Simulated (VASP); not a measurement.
# WSe2: pressure against volume, fitted and tested on a withheld row

The database entry behind the starting cell differs from later determinations by our own check (a about 0.2 % long), so it need not match the best structure at ambient conditions.

System: WSe2, 2 W and 4 Se in the cell, space group P6_3/mmc. From the study “A VASP study of WSe2 (rev-vdW-DF2): structure first, properties next”.

Method: rev-vdW-DF2; plane waves and PAW (W, Se) (VASP 6.6.1). Settings shared by all rows: PAW datasets (W, Se), PAW release PBE 64, 8×8×2 k-mesh, ENCUT 400 eV, ISMEAR 0, SIGMA 0.05 eV. The other levels ran on the cell relaxed with rev-vdW-DF2, and without spin-orbit coupling unless named. Spin-orbit coupling moves the gap of rev-vdW-DF2 by -0.08 eV and its direct gap by -0.23 eV; the levels run without it lack a shift of about this size, which bears on their distance from experiment. Semilocal functionals usually underestimate gaps. No search among competing phases was made, and a listed structure need not be the one stable at ambient conditions. All values are for a static lattice at zero temperature.

Each row is one run; the cell is scaled evenly and the fractional positions agree within 0.0002.

The table, with one value held back:

```tsv
volume (Å³/atom)	pressure (GPa)
19.298	?
19.709	6.24
20.119	2.94
20.53	-0.01
20.941	-2.65
21.351	-5.01
21.762	-7.12
```

**Question.** Choose a law, fit it, and give the withheld pressure (volume = 19.298 Å³/atom).

**Law.** The bulk modulus is B = −dP/d ln V, and it changes with volume, so the pressure is fitted as a parabola in u = ln(V/20.53). In symbols, P = c0 + c1 u + c2 u², with pressure in GPa.

**Fit.** Least squares on 6 rows gives c0 = -0.0050073, c1 = -140.085 and c2 = 311.239.

```tsv
volume (Å³/atom)	u	computed	fit	computed − fit
19.709	-0.040812	6.24	6.231	0.009
20.119	-0.020223	2.94	2.955	-0.015
20.53	0	-0.01	-0.005	-0.005
20.941	0.019822	-2.65	-2.659	0.009
21.351	0.039211	-5.01	-5.019	0.009
21.762	0.058278	-7.12	-7.112	-0.008
```

At V = 20.53, where u = 0, the slope gives B = −dP/d ln V = 140 GPa. The fit crosses zero pressure at u = -3.6e-5, V = 20.53 Å³/atom.

Shape and fractional positions are held, so this modulus can lie above that of a cell free to relax.

**Prediction.** At volume = 19.298 Å³/atom, u = -0.061886, so the law predicts 9.856 GPa. The computed value is 9.93 GPa, 0.074 above the prediction (0.7 % of it). The row lies beyond the fitted rows, so this is an extrapolation. The miss is 7.4 times the rms residual of the fit, 0.010.

Measured cost of this study's runs, whether or not they are used above (VASP, SCF, rev-vdW-DF2, WSe2, 6 atoms, k-mesh 8×8×2, cutoff 400 eV): 6 runs, 45 to 63 s each, on 4 MPI ranks of AMD EPYC 9R14 (Zen 4), shared host.

[Lines on the potential files, build, host, timing and source positions are cut from VASP's logs without a mark.]

[Logs are printed without paths, hosts, clocks, repeated set-up lines and the standing remarks that a program may print on its own settings, such as how far it seeks lower states.]

[Hosts, paths, dates, database ids (printed as entryN), source tags and the programs' standing remarks are cut or masked in the printed files.]

[A measured line is paired with the nearest computed mode of its activity, which favours agreement.]

[In band tables of VASP the shares of atoms and orbitals are scaled to a sum of 1 inside the atoms' spheres.]
